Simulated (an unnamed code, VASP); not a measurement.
**CSeO: VASP beside the unnamed code**

One calculation is typed for both programs; each brings its own data sets and cutoff. How far apart do they land? The cell is invented: As first built, before any earlier steps moved the atoms: it takes the CSO structure with some of its atoms replaced by other elements, volume scaled by an estimate. It may not be a known or stable phase. The cell comes out of the VASP series on this material, whose earlier steps may have relaxed, scaled or displaced it; both programs get it as it stands.

Program: the unnamed code. Level of theory: plane waves, with VASP 6.6.1 beside it; band structure at LDA, single point at LDA and band structure at r2SCAN. Results are calculated unless marked as measured.

### 1. Set-up

The structure is monoclinic, space group Cm (No. 8). Conventional cell: a = 5.154 Å, b = 5.957 Å, c = 3.952 Å, α = 90.00°, β = 103.13°, γ = 90.00°. Nearest to Se lie 1 C at 1.70 Å. O has 1 C at 1.17 Å nearest. Nearest to C lie 1 O at 1.17 Å and 1 Se at 1.70 Å. As first built, before any earlier steps moved the atoms: sites of the CSO structure (space group 8) filled with other elements, volume scaled by an estimate. Farther neighbours and most contacts between anions are not listed.

### 2. VASP: band structure, LDA

Levels along a path test the potential and the projectors away from the mesh points.

Lines of VASP's logs that name or quote its potential files are left out.

File INCAR:

```
SYSTEM = CSeO
PREC = Accurate
ENCUT = 520
EDIFF = 1E-06
NELM = 100
ISMEAR = -1
SIGMA = 0.05
LREAL = .FALSE.
ALGO = Normal
GGA = CA
NBANDS = 21
LORBIT = 11
LWAVE = .FALSE.
LCHARG = .FALSE.
```

File POSCAR:

```
CSeO
1.0
    2.5769889700     -2.9785923200      0.0000000000
    2.5769889700      2.9785923200      0.0000000000
   -0.8975214400      0.0000000000      3.8488057500
Se O C
1 1 1
Direct
    0.2913478560      0.2913478560      0.9583943580
    0.7903195000      0.7903195000      0.4604760850
    0.5870997410      0.5870997410      0.2557775570
```

File KPOINTS:

```
Automatic mesh
0
Gamma
7 7 7
0 0 0
```

File KPOINTS_OPT:

```
Line mode
16
Line-mode
Reciprocal
  0.00000000   0.00000000   0.00000000 GAMMA
 -0.43580573  -0.43580573   0.56650115 Y

 -0.43580573  -0.43580573   0.56650115 Y
 -0.49895511  -0.49895511   0.50321242 F

 -0.49895511  -0.49895511   0.50321242 F
 -0.50000000  -0.50000000   0.50000000 L

 -0.50000000  -0.50000000   0.50000000 L
 -0.49785805  -0.50214195   0.50000000 I

  0.49785805  -0.49785805  -0.50000000 I1
  0.00000000   0.00000000  -0.50000000 Z

  0.00000000   0.00000000  -0.50000000 Z
 -0.37265635  -0.37265635  -0.37021013 H

 -0.37265635  -0.37265635  -0.37021013 H
 -0.50104489  -0.50104489   0.49678758 F1

  0.37265635  -0.62734365   0.37021013 H1
  0.43580573  -0.56419427   0.43349885 Y1

  0.43580573  -0.56419427   0.43349885 Y1
  0.50000000  -0.50000000   0.00000000 X

  0.50000000  -0.50000000   0.00000000 X
  0.00000000   0.00000000   0.00000000 GAMMA

  0.00000000   0.00000000   0.00000000 GAMMA
  0.00000000  -0.50000000   0.50000000 N

  0.00000000  -0.50000000   0.00000000 M
  0.00000000   0.00000000   0.00000000 GAMMA
```

PAW data sets: Se, O and C (LDA family, release 64).

Started as:

```console
> mpirun -np 1 vasp_std
```

Numbers of over 12 decimals in the logs are rounded to 6 here.

What it wrote:

```text
[banner, memory and clock lines left out]
running    1 mpi-ranks, on    1 nodes
 distrk:  each k-point on    1 cores,    1 groups
 distr:  one band on    1 cores,    1 groups

 POSCAR found type information on POSCAR SeO C
 POSCAR found :  3 types and       3 ions
 LDA part: xc-table for (Slater(with rela. corr.)+CA(PZ))
 , standard interpolation
 POSCAR, INCAR and KPOINTS ok, starting setup
 FFT: planning ... GRIDC
 FFT: planning ... GRID_SOFT
 FFT: planning ... GRID
 WAVECAR not read
 entering main loop
       N       E                     dE             d eps       ncg     rms          rms(c)
DAV:   1     0.615342152250E+02    0.61534E+02   -0.69253E+03  4200   0.657E+02
DAV:   2    -0.174598937039E+02   -0.78994E+02   -0.74242E+02  5357   0.155E+02
DAV:   3    -0.215036919004E+02   -0.40438E+01   -0.39976E+01  5187   0.335E+01
DAV:   4    -0.215319203527E+02   -0.28228E-01   -0.28220E-01  4939   0.333E+00
DAV:   5    -0.215321405359E+02   -0.22018E-03   -0.22018E-03  5210   0.288E-01    0.101E+01
DAV:   6    -0.205604628050E+02    0.97168E+00   -0.16856E+00  4693   0.119E+01    0.519E+00
DAV:   7    -0.203987235238E+02    0.16174E+00   -0.21905E-01  4740   0.405E+00    0.322E+00
DAV:   8    -0.203633399321E+02    0.35384E-01   -0.92673E-02  5055   0.164E+00    0.633E-01
DAV:   9    -0.203609592768E+02    0.23807E-02   -0.38480E-03  5048   0.480E-01    0.199E-01
DAV:  10    -0.203607252552E+02    0.23402E-03   -0.10109E-03  4995   0.170E-01    0.597E-02
DAV:  11    -0.203607074092E+02    0.17846E-04   -0.88713E-05  4950   0.703E-02    0.172E-02
DAV:  12    -0.203607098440E+02   -0.24348E-05   -0.11107E-05  5095   0.192E-02    0.665E-03
DAV:  13    -0.203607103932E+02   -0.54926E-06   -0.10027E-06  4126   0.656E-03
   1 F= -.20360710E+02 E0= -.20360710E+02  d E =-.483562E-10
 Start KPOINTS_OPT (optional k-point list driver)
k-point batch [1-100\192]
       N       E                     dE             ncg
DAV:   1    -0.516314843535E+04   -0.58894E+05     4200
DAV:   2    -0.123347182923E+05   -0.71716E+04     5472
DAV:   3    -0.126834757426E+05   -0.34876E+03     5232
DAV:   4    -0.126856726161E+05   -0.21969E+01     5007
DAV:   5    -0.126856895836E+05   -0.16967E-01     5058
DAV:   6    -0.126856897791E+05   -0.19556E-03     5272
DAV:   7    -0.126856897816E+05   -0.24972E-05     4256
DAV:   8    -0.126856897819E+05   -0.23767E-06     3282
k-point batch [101-192\192]
       N       E                     dE             ncg
DAV:   1     0.523958816939E+03   -0.42696E+05     3864
DAV:   2    -0.645896693026E+04   -0.69829E+04     4980
DAV:   3    -0.681805815751E+04   -0.35909E+03     4796
DAV:   4    -0.682049449146E+04   -0.24363E+01     4528
DAV:   5    -0.682051471648E+04   -0.20225E-01     4734
DAV:   6    -0.682051496880E+04   -0.25232E-03     5067
DAV:   7    -0.682051497238E+04   -0.35799E-05     3977
DAV:   8    -0.682051497266E+04   -0.28287E-06     3112
```

Parts of OUTCAR (step 2):

```text
ion  position               nearest neighbor table
   1  0.291  0.291  0.958-   3 1.70
   2  0.790  0.790  0.460-   3 1.17
   3  0.587  0.587  0.256-   2 1.17   1 1.70

  LATTYP: Found a base centered monoclinic cell.
 ALAT       =     5.1539779400
 B/A-ratio  =     1.1558420912
 C/A-ratio  =     0.7667997767
 COS(beta)  =    -0.2271016548

 Subroutine GETGRP returns: Found  2 space group operations
 (whereof  2 operations were pure point group operations)

The static configuration has the point symmetry C_1h.

 Found    100 irreducible k-points:

   k-points           NKPTS =    100   k-points in BZ     NKDIM =    100   number of bands    NBANDS=     21

   dimension x,y,z NGX =    30 NGY =   30 NGZ =   30
   dimension x,y,z NGXF=    60 NGYF=   60 NGZF=   60

   ENCUT  =  520.0 eV  38.22 Ry    6.18 a.u.   7.32  7.32  7.35*2*pi/ulx,y,z

   NELECT =      16.0000    total number of electrons

 k-points in reciprocal lattice and weights: Automatic mesh
   0.00000000  0.00000000  0.00000000       0.003
   0.14285714  0.00000000  0.00000000       0.012
   0.28571429  0.00000000  0.00000000       0.012
   0.42857143  0.00000000  0.00000000       0.012
   0.14285714  0.14285714  0.00000000       0.006
   0.28571429  0.14285714  0.00000000       0.012
   0.42857143  0.14285714  0.00000000       0.012
  -0.42857143  0.14285714 -0.00000000       0.012
  -0.28571429  0.14285714 -0.00000000       0.012
[...]
-0.14285714 -0.28571429  0.42857143       0.012
  -0.14285714 -0.14285714  0.42857143       0.006

 average (electrostatic) potential at core
       1 -63.5425       2 -77.6255       3 -60.7415

 E-fermi :   0.8053

 k-point     1 :       0.0000    0.0000    0.0000
  band No.  band energies     occupation
    ...
      4      -5.2895      2.00000
      5      -5.2876      2.00000
      6      -4.5382      2.00000
      7      -0.5200      2.00000
      8      -0.5153      2.00000
      9       3.2011      0.00000
     10       3.2215      0.00000
     11       4.3506      0.00000
     12       7.6699      0.00000
     13      10.9733      0.00000
    ...

 k-point     2 :       0.1429    0.0000    0.0000
  band No.  band energies     occupation
    ...
      4      -5.3902      2.00000
      5      -5.2913      2.00000
      6      -4.7140      2.00000
      7      -0.7785      2.00000
      8      -0.4681      2.00000
      9       3.2622      0.00000
     10       3.4352      0.00000
     11       4.8851      0.00000
     12       7.6559      0.00000
     13      10.5325      0.00000
    ...

 k-point     3 :       0.2857    0.0000    0.0000
  band No.  band energies     occupation
    ...
      4      -5.6874      2.00000
      5      -5.2963      2.00000
      6      -5.0859      2.00000
      7      -1.2308      2.00000
      8      -0.3510      2.00000
      9       3.3942      0.00000
     10       3.9391      0.00000
     11       5.9790      0.00000
     12       7.7006      0.00000
     13       9.7195      0.00000
    ...

  Total        0.0172334      0.0134080      0.0101675      0.0000000      0.0000000      0.0098938
  in kB        0.4673078      0.3635763      0.2757065      0.0000000      0.0000000      0.2682835
  external PRESSURE =       0.3688635 kB  Pullay stress =       0.0000000 kB

  energy-cutoff  :      520.00
  volume of cell :       59.09
      direct lattice vectors                 reciprocal lattice vectors
     2.576988970 -2.978592320  0.000000000     0.194024889 -0.167864530  0.045245593
     2.576988970  2.978592320  0.000000000     0.194024889  0.167864530  0.045245593
    -0.897521440  0.000000000  3.848805750     0.000000000  0.000000000  0.259820855

 POSITION                                       TOTAL-FORCE (eV/Angst)
 -----------------------------------------------------------------------------------
      0.64142      0.00000      3.68867         0.003534      0.000000      0.007636
      3.66000      0.00000      1.77228         0.002430      0.000000     -0.003404
      2.79633      0.00000      0.98444        -0.005964      0.000000     -0.004231
 -----------------------------------------------------------------------------------
    total drift:                               -0.000574      0.000000      0.000068

  FREE ENERGIE OF THE ION-ELECTRON SYSTEM (eV)
  ---------------------------------------------------
  free  energy   TOTEN  =       -20.3607103932 eV

  energy  without entropy=      -20.3607103932  energy(sigma->0) =      -20.36071039

 total charge
# of ion       s       p       d       tot
------------------------------------------
    1        1.491   2.344   0.084   3.919
    2        1.595   3.529   0.000   5.124
    3        0.912   1.652   0.000   2.564
--------------------------------------------------
tot          3.998   7.525   0.084  11.608

[... 3 further parts left out ...]
```

Within 0.02 Å the cell has space group R3m; at a tight tolerance a small distortion makes it Cm. Spin-orbit coupling is off here; it would split degenerate levels, and it lifts a valence top of Se p states by about 0.1 eV.

### 3. The unnamed code: band structure, LDA

The unnamed code runs on its default PAW (the set named soft_2) files.

The same cell, functional (in two slightly different forms), mesh and smearing now go to the unnamed code, which takes its cutoff from its data sets.

File input.yaml:

```yaml
crystal:
  lattice:
    - [2.57698897, -2.97859232, 0.0]
    - [2.57698897, 2.97859232, 0.0]
    - [-0.89752144, 0.0, 3.84880575]
  atoms:
    - { symbol: Se, position: [0.291347856, 0.291347856, 0.958394358] }
    - { symbol: O, position: [0.7903195, 0.7903195, 0.460476085] }
    - { symbol: C, position: [0.587099741, 0.587099741, 0.255777557] }
hamiltonian:
  xc: lda
  pseudopotentials: { kind: paw }
kpoints:
  mp_grid: { grid: [7, 7, 7] }
  band_path:
    path:
      - [0.0, 0.0, 0.0]
      - [-0.05811, -0.05811, 0.07553]
      - [-0.17432, -0.17432, 0.2266]
      - [-0.3777, -0.3777, 0.49097]
      - [-0.44844, -0.44844, 0.55384]
      - [-0.47791, -0.47791, 0.52431]
      - [-0.49896, -0.49896, 0.50321]
      - [-0.49944, -0.49944, 0.50171]
      - [-0.49993, -0.49993, 0.50021]
      - [-0.49943, -0.50057, 0.5]
      - [-0.49843, -0.50157, 0.5]
      - [0.46467, -0.46467, -0.5]
      - [0.23233, -0.23233, -0.5]
      - [0.0, 0.0, -0.5]
      - [-0.12422, -0.12422, -0.45674]
      - [-0.29813, -0.29813, -0.39617]
      - [-0.38977, -0.38977, -0.25461]
      - [-0.44969, -0.44969, 0.14999]
      - [-0.50104, -0.50104, 0.49679]
      - [0.39792, -0.60208, 0.39553]
      - [0.42739, -0.57261, 0.42506]
      - [0.44864, -0.55136, 0.3468]
      - [0.4786, -0.5214, 0.1445]
      - [0.5, -0.5, 0.0]
      - [0.26667, -0.26667, 0.0]
      - [0.03333, -0.03333, 0.0]
      - [0.0, -0.13333, 0.13333]
      - [0.0, -0.36667, 0.36667]
      - [0.0, -0.46667, 0.0]
      - [0.0, -0.23333, 0.0]
      - [0.0, 0.0, 0.0]
    npoints: 1
scf:
  occupations: { method: fermi_dirac, width: 0.05 }
  n_extra_bands: 7
output:
  forces: true
  stress: true
  eigenvalues: true
```

Started as:

```console
> dft run input.yaml --threads 2 --pin off --max-ram 4608MiB --backend cpu --events-out ev --progress --plain --runs-dir out
```

What it wrote:

```text
scf.n_extra_bands = 7 over 13 filled bands (N_el = 26.0): the run solves 20 bands
Engine: dft, aarch64-unknown-linux-gnu
Pseudopotentials: kind: paw
Pseudopotential: Se, paw, valence charge 16, recommended cutoff 420 eV (normal), Se.paw
Pseudopotential: O, paw, valence charge 6, recommended cutoff 420 eV (normal), O.paw
Pseudopotential: C, paw, valence charge 4, recommended cutoff 420 eV (normal), C.paw
Functional definition: SPW92
  exchange = slater_x
  correlation = pw_c
Crystal: 3 atoms, lattice volume = 59.085 Å³
Basis set: ecut = 420 eV, 1153 PW (Γ)
Bands: 20, of which v1, the nominal top of the filled ones, is band 13 counted from 1 (12 counted from 0)
Symmetry: 2 space group operations
Space group: Cm (ITA 8), of the structure as read, at distance tolerance 3.9e-5 Å
k-points: 100 of 343 (time reversal used)
Non-local potential: Se, projectors of the file, l = 0: 2, l = 1: 2, l = 2: 3, l = 3: 1
Non-local potential: O, projectors of the file, l = 0: 2, l = 1: 2, l = 2: 1
Non-local potential: C, projectors of the file, l = 0: 2, l = 1: 2, l = 2: 1
PAW form: soft (Blöchl's): semilocal exchange-correlation on the pseudo side does not see the compensation charge
PAW frozen core: Se, regenerated for the run's functional, and the local potential with it (the file was generated under x = pbe(κ = 0.804, μ = 0.219515), c = pbe(β = 0.066725))
PAW frozen core: O, regenerated for the run's functional, and the local potential with it (the file was generated under x = pbe(κ = 0.804, μ = 0.219515), c = pbe(β = 0.066725))
PAW frozen core: C, regenerated for the run's functional, and the local potential with it (the file was generated under x = pbe(κ = 0.804, μ = 0.219515), c = pbe(β = 0.066725))
PAW one-centre angular grid: Se, 590 points (default); XC on 64 Gauss nodes
PAW one-centre angular grid: O, 110 points (default); XC on 64 Gauss nodes
PAW one-centre angular grid: C, 110 points (default); XC on 64 Gauss nodes
Initial density: superposition of atomic densities (neutral atoms: chi_scale 0, normalization atom), corrected by the library's trained network
Initial wavefunctions: pseudopotential atomic-orbital guess
Functional: x = slater, c = lda
SCF iter   1: F=—  HF=-6179.479008 eV  |F-HF|=—  |Δ(HF+E_count)|=         —  Δρ=1.17e-2  dr2=1.01e-1  ethr=1.77e-3  ⟨swp⟩=6.1  Hψ=10714  notcnv=0
preconditioner: auto → none  [insulator: Δε(μ)=3.501 eV  Ē_g=13.408 eV  σ=0.050 eV  W_gap=1.00  n_scr=12 (ndim 8)  ℏωp=18.1 eV  f_vac=0.099  D(μ)=0.00/eV (n_scr^D=0)  ε∞_Penn≈2.8]
SCF iter   2: F=—  HF=-6179.479004 eV  |F-HF|=—  |Δ(HF+E_count)|=   4.22e-6  Δρ=1.12e-2  dr2=1.00e-1  ethr=3.87e-4  ⟨swp⟩=2.6  Hψ=3977  notcnv=0  defer=205
SCF iter   3: F=—  HF=-6179.457363 eV  |F-HF|=—  |Δ(HF+E_count)|=   2.16e-2  Δρ=2.40e-3  dr2=1.86e-3  ethr=3.85e-4  ⟨swp⟩=2.6  Hψ=2847  notcnv=0  defer=205
SCF iter   4: F=—  HF=-6179.457076 eV  |F-HF|=—  |Δ(HF+E_count)|=   2.87e-4  Δρ=1.07e-3  dr2=6.09e-4  ethr=7.14e-6  ⟨swp⟩=2.1  Hψ=3036  notcnv=0  defer=205
SCF iter   5: F=—  HF=-6179.456940 eV  |F-HF|=—  |Δ(HF+E_count)|=   1.36e-4  Δρ=2.89e-4  dr2=4.02e-5  ethr=2.34e-6  ⟨swp⟩=2.0  Hψ=2425  notcnv=0  defer=205
SCF iter   6: F=—  HF=-6179.456932 eV  |F-HF|=—  |Δ(HF+E_count)|=   7.52e-6  Δρ=5.60e-5  dr2=1.18e-6  ethr=1.55e-7  ⟨swp⟩=2.2  Hψ=2380  notcnv=0  defer=205
SCF iter   7: F=-6179.456932 eV  HF=-6179.456932 eV  |F-HF|=7.92e-9  |Δ(HF+E_count)|=   2.14e-7  Δρ=9.29e-6  dr2=2.39e-8  ethr=3.85e-10  ⟨swp⟩=8.2  Hψ=9764  notcnv=0
SCF 1 converged in 7 iterations: F = -6179.456932 eV  dr2 = 2.39e-8
  greatest PAW one-centre occupation: 1.000 electrons in one spin orbital (limit 2), on the Se atom at site 0 (counted from 0), in its partial waves of l = 2
NSCF: frozen V_eff on 31 k-points
SCF converged after 7 iterations
Free energy (F): -6179.456932 eV
Harris-Foulkes:  -6179.456932 eV  (|F-HF|=7.92e-9)
Internal energy: -6179.456932 eV  (E = F + TS)
E sigma→0 (E₀):  -6179.456932 eV
Fermi energy:    3.997842 eV
--- Per-component energies (eV) ---
  E_band       = -528.047413
  E_kinetic    = 375.983745
  E_local      = -3418.746882  (includes V_loc(G=0)·N_el)
  E_nonlocal   = -508.658435
  E_hartree    = 1549.622659
  E_xc         = -218.964271
  E_vxc        = -244.667128  (∫ρ·V_xc dr)
  E_paw        = -2066.066848  (= ΣΔE_a)
  E_vpaw       = 168.789321  (= ΣTr[D̂ρ^β])
  E_aug_tail   = 0.001818  (compensation charges beyond the density's cutoff)
  E_ewald      = -1895.005834
  E_core_change = 2.377116  (= ΣΔE_core)
  E_smearing   = -0.000000  (= −TS)
  E_closure    = -0.000000  (closes the sum)
  Σ components = -6179.456932   (vs F -6179.456932, Δ=0.00e0)
--- Forces (eV/Å), atoms counted from 1 ---
  atom   1  Se     0.08545566     0.00000000     0.08234958
  atom   2  O     -0.61777068     0.00000000    -0.56950509
  atom   3  C      0.53232981    -0.00000000     0.48716703
  max |Σ_I F_I| component: 1.48e-5 eV/Å
--- Stress (GPa, compression-positive) ---
       -1.519430       0.000000      -1.503176
        0.000000       0.147623       0.000000
       -1.503176       0.000000      -1.257632
  P = ⅓ Tr σ = -0.8765 GPa (-8.765 kbar)
--- Band table (eV; the first three rows and the last of 100) ---
  k-point 0: bands = [... 9 lower, -2.7530, -2.0581, 2.0082, 2.0127, 5.7275, 5.7478, 6.8765, 10.1963, ... 3 higher]
  k-point 1: bands = [... 9 lower, -2.7557, -2.2331, 1.7528, 2.0639, 5.8014, 5.9469, 7.4063, 10.1828, ... 3 higher]
  k-point 2: bands = [... 9 lower, -2.7622, -2.5949, 1.3117, 2.1820, 5.9269, 6.4496, 8.5065, 10.2191, ... 3 higher]
  k-point 99: bands = [... 9 lower, -3.3064, -3.2210, 0.8090, 0.8995, 7.1100, 7.1924, 8.3031, 11.1917, ... 3 higher]
```

It took 6.3 s on 2 threads of Arm Neoverse V2, shared host; peak memory 0.56 GiB.

The column dr2 measures how far the density is from self-consistency, as an energy; F and HF (Harris–Foulkes) agree once it is small.

### 4. Comparison

Known differences besides the PAW data sets themselves: the two LDA forms differ slightly; the data sets hold 26 valence electrons in the unnamed code (default PAW (the set named soft_2) files) and 16 in VASP; the cutoff is 420 eV in the unnamed code and 520 eV in VASP; the unnamed code makes its cores anew for this functional, VASP keeps those of its LDA data sets. Total energies have different zeros and are not compared.

The two programs side by side:

```
                     quantity  unnamed  VASP  difference
               pressure (GPa)   -0.88   0.04       -0.91
gap over the path points (eV)   3.403  3.402      +0.001
```

Levels at points of the path, from each program's valence-band top (eV; 4 filled, then empty):

```
k (reciprocal lattice)                                 unnamed                                    VASP
     0.000 0.000 0.000  -5.05 -4.35 -0.29 -0.28 3.43 3.45 4.58  -5.05 -4.31 -0.29 -0.28 3.43 3.45 4.58
   -0.058 -0.058 0.076  -5.07 -4.37 -0.35 -0.34 3.40 3.54 4.88  -5.07 -4.33 -0.35 -0.34 3.40 3.54 4.89
   -0.174 -0.174 0.227  -5.20 -4.55 -0.69 -0.61 3.65 4.01 5.93  -5.21 -4.51 -0.69 -0.61 3.64 4.01 5.94
   -0.378 -0.378 0.491  -5.56 -5.08 -1.32 -1.20 4.53 4.60 5.74  -5.57 -5.04 -1.32 -1.21 4.53 4.60 5.74
   -0.448 -0.448 0.554  -5.64 -5.32 -1.44 -1.42 4.77 4.77 5.80  -5.65 -5.28 -1.44 -1.43 4.77 4.77 5.80
   -0.478 -0.478 0.524  -5.63 -5.53 -1.53 -1.51 4.89 4.90 5.93  -5.64 -5.50 -1.53 -1.51 4.90 4.90 5.93
   -0.499 -0.499 0.503  -5.63 -5.59 -1.55 -1.53 4.93 4.93 5.96  -5.63 -5.57 -1.55 -1.53 4.93 4.94 5.96
   -0.499 -0.499 0.502  -5.63 -5.59 -1.55 -1.53 4.93 4.93 5.96  -5.63 -5.57 -1.55 -1.53 4.93 4.94 5.96
   -0.500 -0.500 0.500  -5.63 -5.59 -1.55 -1.53 4.93 4.93 5.96  -5.63 -5.57 -1.55 -1.53 4.93 4.94 5.97
   -0.499 -0.501 0.500  -5.63 -5.59 -1.55 -1.53 4.93 4.93 5.96  -5.63 -5.57 -1.55 -1.53 4.93 4.94 5.97
```

At this near-relaxed geometry the largest component of a force difference is 620 meV/Å. Among the levels compared (up to four filled and three empty ones at each point), filled levels agree within 47 meV and empty ones within 4 meV. The unnamed code's pressure holds a Pulay correction of 0.43 GPa; VASP's holds none.

### 5. Looking for the cause

The difference is large enough to ask for its cause, so further runs change the set-up of one program at a time, as the table lists.

```
                                                           run  r.m.s. force difference (meV/Å)
                                                      as above                              372
cores kept as stored, as VASP does, whose cores stay as stored                              354
                      unnamed's larger PAW set (cutoff 900 eV)                              327
                   norm-conserving potentials (cutoff 1170 eV)                              352
```

Wall times of the further runs, in the table's order: the unnamed code 6.8 s, the unnamed code 24 s and the unnamed code 26 s, on 2 threads of Arm Neoverse V2, shared host.

(Part 1 of 2 ends here.)

[Lines on the potential files, build, host, timing and source positions are cut from VASP's logs without a mark.]

[Logs are printed without paths, hosts, clocks, repeated set-up lines and the standing remarks that a program may print on its own settings, such as how far it seeks lower states.]

[Hosts, paths, dates, database ids (printed as entryN), source tags and the programs' standing remarks are cut or masked in the printed files.]
